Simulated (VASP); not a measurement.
# NbRu (Pm-3m) in VASP: notebook

Runs on NbRu. Level: PBEsol. Tasks: single point.

Everything below comes from runs of VASP 6.6.1. Logs are shortened: lines on timing, memory, paths and dates and some standing lists are left out, and cuts for length are marked.

## 1. The cell of the first run

Symmetry: Pm-3m, No. 221, cubic system. The conventional cell has a = 3.262 Å, b = 3.262 Å, c = 3.262 Å, α = 90.00°, β = 90.00°, γ = 90.00°. Within 3.7 Å of Nb (site symmetry m-3m) lie 8 Ru at 2.82 Å and 6 Nb at 3.26 Å. Within 3.7 Å of Ru (site symmetry m-3m) lie 8 Nb at 2.82 Å and 6 Ru at 3.26 Å.

## 2. Single point, PBEsol

INCAR

```
PREC     = Accurate       # precision mode
ENCUT    = 500            # plane-wave cutoff, eV
EDIFF    = 1E-6           # SCF threshold, eV
ISMEAR   = -1             # smearing method
SIGMA    = 0.1            # smearing width, eV
LREAL    = F              # projectors in reciprocal space
LASPH    = T              # aspherical terms in the spheres
NELM     = 120            # most SCF steps
ALGO     = Normal         # electronic algorithm
ISIF     = 2              # what is computed and relaxed
LWAVE    = F              # write WAVECAR
LCHARG   = F              # write CHGCAR
GGA      = PS             # functional
NBANDS   = 20             # bands
GGA_COMPAT= F
```

KPOINTS

```
Automatic mesh
0
Gamma
  9 9 9
```

POSCAR

```
NbRu
1.0
    3.2616889863      0.0000000000      0.0000000000
    0.0000000000      3.2616889863      0.0000000000
    0.0000000000      0.0000000000      3.2616889863
Nb Ru
1 1
Direct
    0.0000000000      0.0000000000      0.0000000000
    0.5000000000      0.5000000000      0.5000000000
```

Potentials or basis: VASP PAW PBE potentials, release 64 (Nb_sv, Ru_pv).

The run is started by

```sh
cat potpaw_PBE.64/Nb_sv/POTCAR potpaw_PBE.64/Ru_pv/POTCAR > POTCAR
mpirun -np 1 vasp_std > vasp.out
```

OUTCAR:

```text
PREC = Accurate
   ENCUT = 500
   EDIFF = 1E-6
   ISMEAR = -1
   LREAL = F
   LASPH = T
   NELM = 120
   ISIF = 2
   GGA = PS

 ion  position               nearest neighbor table
   1  0.000  0.000  0.000-   2 2.82   2 2.82   2 2.82   2 2.82   2 2.82   2 2.82   2 2.82   2 2.82

   2  0.500  0.500  0.500-   1 2.82   1 2.82   1 2.82   1 2.82   1 2.82   1 2.82   1 2.82   1 2.82

  LATTYP: Found a simple cubic cell.
 ALAT       =     3.2616889863

  Lattice vectors:

 A1 = (   3.2616889863,   0.0000000000,   0.0000000000)
 A2 = (   0.0000000000,   3.2616889863,   0.0000000000)
 A3 = (   0.0000000000,   0.0000000000,   3.2616889863)

Analysis of symmetry for initial positions (statically):
=====================================================================
 Subroutine PRICEL returns:
 Original cell was already a primitive cell.

 Routine SETGRP: Setting up the symmetry group for a
 simple cubic supercell.

 Subroutine GETGRP returns: Found 48 space group operations
 (whereof 48 operations were pure point group operations)
 out of a pool of 48 trial point group operations.

The static configuration has the point symmetry O_h .

Analysis of symmetry for dynamics (positions and initial velocities):
=====================================================================
 Subroutine PRICEL returns:
 Original cell was already a primitive cell.

 Routine SETGRP: Setting up the symmetry group for a
 simple cubic supercell.

 Subroutine GETGRP returns: Found 48 space group operations
 (whereof 48 operations were pure point group operations)
 out of a pool of 48 trial point group operations.

The dynamic configuration has the point symmetry O_h .

 Subroutine INISYM returns: Found 48 space group operations
 (whereof 48 operations are pure point group operations),
 and found     1 'primitive' translations

----------------------------------------------------------------------------------------

                                     Primitive cell

  volume of cell :      34.6999

  direct lattice vectors                    reciprocal lattice vectors
     3.261688986  0.000000000  0.000000000     0.306589624  0.000000000  0.000000000
     0.000000000  3.261688986  0.000000000     0.000000000  0.306589624  0.000000000
[... 79 lines left out ...]
   ISPIN  =      1    spin polarized calculation?
   LNONCOLLINEAR =      F non collinear calculations
   LSORBIT =      F    spin-orbit coupling
   LASPH  =      T    aspherical Exc in radial PAW
   ENCUT  =  500.0 eV  36.75 Ry    6.06 a.u.   5.95  5.95  5.95*2*pi/ulx,y,z
   NELM   =    120;   NELMIN=  2; NELMDL= -5     # of ELM steps
   EDIFF  = 0.1E-05   stopping-criterion for ELM
   LREAL  =      F    real-space projection
   EDIFFG = 0.1E-04   stopping-criterion for IOM
   NSW    =      0    number of steps for IOM
   IBRION =     -1    ionic relax: 0-MD 1-quasi-New 2-CG
   NFREE  =      0    steps in history (QN), initial steepest desc. (CG)
   ISIF   =      2    stress and relaxation
   ISYM   =      2    0-nonsym 1-usesym 2-fastsym
   POTIM  = 0.5000    time-step for ionic-motion
   TEBEG  =    0.0;   TEEND  =   0.0 temperature during run
   PSTRESS=    0.0 pullay stress
   NELECT =      27.0000    total number of electrons
   NUPDOWN=      -1.0000    fix difference up-down
   EMIN   =  10.00;   EMAX   =-10.00  energy-range for DOS
   EFERMI =   0.00;   METHOD = LEGACY
   ISMEAR =    -1;   SIGMA  =   0.10  broadening in eV -4-tet -1-fermi 0-gaus
   EFERMI_NEDOS =   21; number of points for ismear=-14 and -15
   IALGO  =     38    algorithm
   IMIX   =      4    mixing-type and parameters
     AMIX     =   0.40;   BMIX     =  1.00
     AMIX_MAG =   1.60;   BMIX_MAG =  1.00
  volume/ion in A,a.u.               =      17.35       117.08
  Fermi-wavevector in a.u.,A,eV,Ry     =   1.505752  2.845459 30.848354  2.267290
  Thomas-Fermi vector in A             =   2.616560
   LORBIT       =      0    0 simple, 1 ext, 2 COOP (PROOUT), +10 PAW based schemes
   GGA     = PS    functional components
   LHFCALC =     F    Hartree Fock is set to
   AEXX    =    0.0000 exact exchange contribution
   IVDW    =     0    specifies the selected vdW correction
   LEPSILON=     F    determine dielectric tensor
   LRPA    =     F    only Hartree local field effects (RPA)
 non-spin polarized calculation
  energy-cutoff  :      500.00
  volume of cell :       34.70
 maximum number of plane-waves:       897
 NGX is ok and might be reduce to    24
   NGX = 11   NGY = 11   NGZ = 11

 number of electron      27.0000005 magnetization

 Free energy of the ion-electron system (eV)
  ---------------------------------------------------
  ext. energy  EPLUGINS =         0.00000000
  ---------------------------------------------------
  free energy    TOTEN  =       -21.18209899 eV

  energy without entropy =      -21.06998953  energy(sigma->0) =      -21.12604426

 E-fermi :  11.0293     XC(G=0): -12.8307

 val. band max:       11.0244438164   @ k =   0.4444   0.2222   0.0000
 cond. band min:      11.0701267733   @ k =   0.3333   0.3333   0.0000
 fundamental gap:      0.0456829569
 Fermi energy:        11.0292813220

 k-point     1 :       0.0000    0.0000    0.0000
  band No.  band energies     occupation
      1     -44.5565      2.00000
      2     -31.8313      2.00000
      3     -31.8313      2.00000
      4     -31.8313      2.00000
      5     -20.4495      2.00000
      6     -20.4495      2.00000
[... 541 lines left out ...]
     19      15.6790      0.00000
     20      20.6435      0.00000

 [... further k-points ...]

------------------------ aborting loop because EDIFF is reached ----------------------------------------

  FORCE on cell =-STRESS in cart. coord.  units (eV):
  Direction    XX          YY          ZZ          XY          YZ          ZX
  --------------------------------------------------------------------------------------
  -------------------------------------------------------------------------------------
  Total       -4.8919376     -4.8919376     -4.8919376     -0.0000000     -0.0000000     -0.0000000
  in kB     -225.8727552   -225.8727552   -225.8727552     -0.0000000     -0.0000000     -0.0000000
  external PRESSURE =    -225.8727552 kB  Pullay stress =       0.0000000 kB

 VOLUME and BASIS-vectors are now :
 -----------------------------------------------------------------------------
  energy-cutoff  :      500.00
  volume of cell :       34.70
      direct lattice vectors                 reciprocal lattice vectors
     3.261688986  0.000000000  0.000000000     0.306589624  0.000000000  0.000000000
     0.000000000  3.261688986  0.000000000     0.000000000  0.306589624  0.000000000
     0.000000000  0.000000000  3.261688986     0.000000000  0.000000000  0.306589624

 POSITION                                       TOTAL-FORCE (eV/Angst)
 -----------------------------------------------------------------------------------
      0.00000      0.00000      0.00000         0.000000      0.000000      0.000000
      1.63084      1.63084      1.63084         0.000000      0.000000      0.000000
 -----------------------------------------------------------------------------------
    total drift:                                0.000000      0.000000     -0.000000

  FREE ENERGIE OF THE ION-ELECTRON SYSTEM (eV)
  ---------------------------------------------------
  free  energy   TOTEN  =       -21.1820989882 eV

  energy  without entropy=      -21.0699895345  energy(sigma->0) =      -21.12604426
```

Run time: 40 s. Hardware: 1 thread of Intel Xeon 8259CL, shared host; peak memory 0.15 GiB.

What came out:

```yaml
Free_energy: -21.1821 eV
Pressure: -22.6 GPa
```

Caveat: the PAW data sets were made with another functional, which shifts forces and pressure a little.

## 3. Single point, PBEsol

This run uses another cell than the first one, of 17.75 Å³/atom, 1.023 times its volume.

INCAR

```
ALGO = Normal ; EDIFF = 1E-6
ENCUT = 500 ; GGA = PS
GGA_COMPAT = False ; ISIF = 2
ISMEAR = -1 ; LASPH = True
LCHARG = False ; LREAL = False
LWAVE = False ; NBANDS = 20
NELM = 120 ; PREC = Accurate
SIGMA = 0.1
```

KPOINTS

```
k-points
0
Gamma
  9 9 9
```

POSCAR

```
NbRu
1.0
    3.2867798876      0.0000000000      0.0000000000
    0.0000000000      3.2867798876      0.0000000000
    0.0000000000      0.0000000000      3.2867798876
Nb Ru
1 1
Direct
    0.0000000000      0.0000000000      0.0000000000
    0.5000000000      0.5000000000      0.5000000000
```

Potentials or basis: VASP PAW PBE potentials, release 64 (Nb_sv, Ru_pv).

The run is started by

```sh
cat potpaw_PBE.64/Nb_sv/POTCAR potpaw_PBE.64/Ru_pv/POTCAR > POTCAR
mpirun -np 1 vasp_std > vasp.out
```

OUTCAR:

```text
EDIFF = 1E-6
   ENCUT = 500
   GGA = PS
   ISIF = 2
   ISMEAR = -1
   LASPH = True
   LREAL = False
   NELM = 120
   PREC = Accurate

 ion  position               nearest neighbor table
   1  0.000  0.000  0.000-   2 2.85   2 2.85   2 2.85   2 2.85   2 2.85   2 2.85   2 2.85   2 2.85

   2  0.500  0.500  0.500-   1 2.85   1 2.85   1 2.85   1 2.85   1 2.85   1 2.85   1 2.85   1 2.85

  LATTYP: Found a simple cubic cell.
 ALAT       =     3.2867798876

  Lattice vectors:

 A1 = (   3.2867798876,   0.0000000000,   0.0000000000)
 A2 = (   0.0000000000,   3.2867798876,   0.0000000000)
 A3 = (   0.0000000000,   0.0000000000,   3.2867798876)

Analysis of symmetry for initial positions (statically):
=====================================================================
 Subroutine PRICEL returns:
 Original cell was already a primitive cell.

 Routine SETGRP: Setting up the symmetry group for a
 simple cubic supercell.

 Subroutine GETGRP returns: Found 48 space group operations
 (whereof 48 operations were pure point group operations)
 out of a pool of 48 trial point group operations.

The static configuration has the point symmetry O_h .

Analysis of symmetry for dynamics (positions and initial velocities):
=====================================================================
 Subroutine PRICEL returns:
 Original cell was already a primitive cell.

 Routine SETGRP: Setting up the symmetry group for a
 simple cubic supercell.

 Subroutine GETGRP returns: Found 48 space group operations
 (whereof 48 operations were pure point group operations)
 out of a pool of 48 trial point group operations.

The dynamic configuration has the point symmetry O_h .

 Subroutine INISYM returns: Found 48 space group operations
 (whereof 48 operations are pure point group operations),
 and found     1 'primitive' translations

----------------------------------------------------------------------------------------

                                     Primitive cell

  volume of cell :      35.5068

  direct lattice vectors                    reciprocal lattice vectors
     3.286779888  0.000000000  0.000000000     0.304249154  0.000000000  0.000000000
     0.000000000  3.286779888  0.000000000     0.000000000  0.304249154  0.000000000
     0.000000000  0.000000000  3.286779888     0.000000000  0.000000000  0.304249154

  length of vectors
     3.286779888  3.286779888  3.286779888     0.304249154  0.304249154  0.304249154

  position of ions in fractional coordinates (direct lattice)
     0.000000000  0.000000000  0.000000000
     0.500000000  0.500000000  0.500000000

  ion indices of the primitive-cell ions
   primitive index   ion index
                 1           1
                 2           2

----------------------------------------------------------------------------------------

 KPOINTS: k-points

Automatic generation of k-mesh.
 Grid dimensions read from file:
 generate k-points for:    9    9    9

 Generating k-lattice:

  Cartesian coordinates                     Fractional coordinates (reciprocal lattice)
     0.033805462  0.000000000  0.000000000     0.111111111  0.000000000  0.000000000
     0.000000000  0.033805462  0.000000000     0.000000000  0.111111111  0.000000000
     0.000000000  0.000000000  0.033805462     0.000000000  0.000000000  0.111111111

  Length of vectors
     0.033805462  0.033805462  0.033805462

  Shift w.r.t. Gamma in fractional coordinates (k-lattice)
     0.000000000  0.000000000  0.000000000

 Subroutine IBZKPT returns following result:
 ===========================================

 Found     35 irreducible k-points:

 Following reciprocal coordinates:
            Coordinates               Weight
  0.000000  0.000000  0.000000      1.000000
  0.111111  0.000000  0.000000      6.000000
  0.222222  0.000000  0.000000      6.000000
  0.333333  0.000000  0.000000      6.000000
  0.444444  0.000000  0.000000      6.000000
  0.111111  0.111111  0.000000     12.000000
[... 16 lines left out ...]
  0.333333  0.333333  0.111111     24.000000
  0.444444  0.333333  0.111111     48.000000
 [... further k-points ...]
   k-points           NKPTS =     35   k-points in BZ     NKDIM =     35   number of bands    NBANDS=     20
   number of dos      NEDOS =    301   number of ions     NIONS =      2
   total plane-waves  NPLWV =  13824
   dimension x,y,z NGX =    24 NGY =   24 NGZ =   24
   dimension x,y,z NGXF=    48 NGYF=   48 NGZF=   48
   ions per type =               1   1
   NGX,Y,Z   is equivalent  to a cutoff of  12.14, 12.14, 12.14 a.u.
   NGXF,Y,Z  is equivalent  to a cutoff of  24.28, 24.28, 24.28 a.u.
 SYSTEM =  unknown system
   PREC   = accura    normal or accurate (medium, high low for compatibility)
   ISTART =      0    job   : 0-new  1-cont  2-samecut
   ICHARG =      2    charge: 1-file 2-atom 10-const
   ISPIN  =      1    spin polarized calculation?
   LNONCOLLINEAR =      F non collinear calculations
   LSORBIT =      F    spin-orbit coupling
   LASPH  =      T    aspherical Exc in radial PAW
   ENCUT  =  500.0 eV  36.75 Ry    6.06 a.u.   5.99  5.99  5.99*2*pi/ulx,y,z
   NELM   =    120;   NELMIN=  2; NELMDL= -5     # of ELM steps
   EDIFF  = 0.1E-05   stopping-criterion for ELM
   LREAL  =      F    real-space projection
   EDIFFG = 0.1E-04   stopping-criterion for IOM
   NSW    =      0    number of steps for IOM
   IBRION =     -1    ionic relax: 0-MD 1-quasi-New 2-CG
   NFREE  =      0    steps in history (QN), initial steepest desc. (CG)
   ISIF   =      2    stress and relaxation
   ISYM   =      2    0-nonsym 1-usesym 2-fastsym
   POTIM  = 0.5000    time-step for ionic-motion
   TEBEG  =    0.0;   TEEND  =   0.0 temperature during run
   PSTRESS=    0.0 pullay stress
   NELECT =      27.0000    total number of electrons
   NUPDOWN=      -1.0000    fix difference up-down
   EMIN   =  10.00;   EMAX   =-10.00  energy-range for DOS
   EFERMI =   0.00;   METHOD = LEGACY
   ISMEAR =    -1;   SIGMA  =   0.10  broadening in eV -4-tet -1-fermi 0-gaus
   EFERMI_NEDOS =   21; number of points for ismear=-14 and -15
   IALGO  =     38    algorithm
   IMIX   =      4    mixing-type and parameters
     AMIX     =   0.40;   BMIX     =  1.00
     AMIX_MAG =   1.60;   BMIX_MAG =  1.00
  volume/ion in A,a.u.               =      17.75       119.81
  Fermi-wavevector in a.u.,A,eV,Ry     =   1.494258  2.823737 30.379166  2.232806
  Thomas-Fermi vector in A             =   2.606553
   LORBIT       =      0    0 simple, 1 ext, 2 COOP (PROOUT), +10 PAW based schemes
   GGA     = PS    functional components
   LHFCALC =     F    Hartree Fock is set to
   AEXX    =    0.0000 exact exchange contribution
   IVDW    =     0    specifies the selected vdW correction
   LEPSILON=     F    determine dielectric tensor
   LRPA    =     F    only Hartree local field effects (RPA)
 non-spin polarized calculation
  energy-cutoff  :      500.00
  volume of cell :       35.51
 maximum number of plane-waves:       922
 NGX is ok and might be reduce to    24
   NGX = 11   NGY = 11   NGZ = 11

 number of electron      26.9999999 magnetization

 Free energy of the ion-electron system (eV)
  ---------------------------------------------------
  ext. energy  EPLUGINS =         0.00000000
  ---------------------------------------------------
  free energy    TOTEN  =       -21.06051149 eV

  energy without entropy =      -20.94547287  energy(sigma->0) =      -21.00299218

 E-fermi :  10.6825     XC(G=0): -12.7050

 val. band max:       10.6803687496   @ k =   0.4444   0.2222   0.0000
 cond. band min:      10.7232998452   @ k =   0.3333   0.3333   0.0000
 fundamental gap:      0.0429310957
 Fermi energy:        10.6825146990

 k-point     1 :       0.0000    0.0000    0.0000
  band No.  band energies     occupation
      1     -44.9355      2.00000
      2     -32.1370      2.00000
      3     -32.1370      2.00000
      4     -32.1370      2.00000
      5     -20.8299      2.00000
      6     -20.8299      2.00000
[... 12 lines left out ...]
     19      18.4013      0.00000
     20      18.4013      0.00000
[... 507 lines left out ...]
 k-point    24 :       0.4444    0.3333    0.1111
  band No.  band energies     occupation
      1     -44.9008      2.00000
      2     -32.1985      2.00000
      3     -32.1830      2.00000
      4     -32.1317      2.00000
      5     -21.0518      2.00000
      6     -20.9914      2.00000
[... 12 lines left out ...]
     19      15.1921      0.00000
     20      20.0454      0.00000

 [... further k-points ...]

------------------------ aborting loop because EDIFF is reached ----------------------------------------

  FORCE on cell =-STRESS in cart. coord.  units (eV):
  Direction    XX          YY          ZZ          XY          YZ          ZX
  --------------------------------------------------------------------------------------
  -------------------------------------------------------------------------------------
  Total       -5.7157814     -5.7157814     -5.7157814      0.0000000      0.0000000      0.0000000
  in kB     -257.9136539   -257.9136539   -257.9136539      0.0000000      0.0000000      0.0000000
  external PRESSURE =    -257.9136539 kB  Pullay stress =       0.0000000 kB

 VOLUME and BASIS-vectors are now :
 -----------------------------------------------------------------------------
  energy-cutoff  :      500.00
  volume of cell :       35.51
      direct lattice vectors                 reciprocal lattice vectors
     3.286779888  0.000000000  0.000000000     0.304249154  0.000000000  0.000000000
     0.000000000  3.286779888  0.000000000     0.000000000  0.304249154  0.000000000
     0.000000000  0.000000000  3.286779888     0.000000000  0.000000000  0.304249154

 POSITION                                       TOTAL-FORCE (eV/Angst)
 -----------------------------------------------------------------------------------
      0.00000      0.00000      0.00000         0.000000      0.000000      0.000000
      1.64339      1.64339      1.64339         0.000000      0.000000      0.000000
 -----------------------------------------------------------------------------------
    total drift:                                0.000000      0.000000     -0.000000

  FREE ENERGIE OF THE ION-ELECTRON SYSTEM (eV)
  ---------------------------------------------------
  free  energy   TOTEN  =       -21.0605114904 eV

  energy  without entropy=      -20.9454728663  energy(sigma->0) =      -21.00299218
```

stdout:

```text
POSCAR found type information on POSCAR NbRu
 POSCAR found :  2 types and       2 ions
 scaLAPACK will be used
 -----------------------------------------------------------------------------
|                                                                             |
|                                                                             |
|     You enforced a specific xc type in the INCAR file but a different       |
|     I HOPE YOU KNOW WHAT YOU ARE DOING!                                     |
|                                                                             |
 -----------------------------------------------------------------------------

 LDA part: xc-table for (Slater+PW92), standard interpolation
 POSCAR, INCAR and KPOINTS ok, starting setup
 FFT: planning ... GRIDC
 FFT: planning ... GRID_SOFT
 FFT: planning ... GRID
 WAVECAR not read
 entering main loop
```

Wall time 39 s (1 thread of Intel Xeon 8259CL, shared host); peak memory 0.15 GiB.

What came out:

* Free energy: -21.0605 eV
* Pressure: -25.8 GPa

Levels at points of the mesh, in eV from the Fermi level:
| k point | band 9 | band 10 | band 11 | band 12 | band 13 | band 14 | band 15 | band 16 | band 17 | band 18 |
| --- | --- | --- | --- | --- | --- | --- | --- | --- | --- | --- |
| (0.00, 0.00, 0.00) | -4.89 | -4.89 | -1.95 | -1.95 | -1.95 | 0.77 | 0.77 | 2.97 | 2.97 | 2.97 |

Caveat: the PAW data sets were made with another functional, which shifts forces and pressure a little.
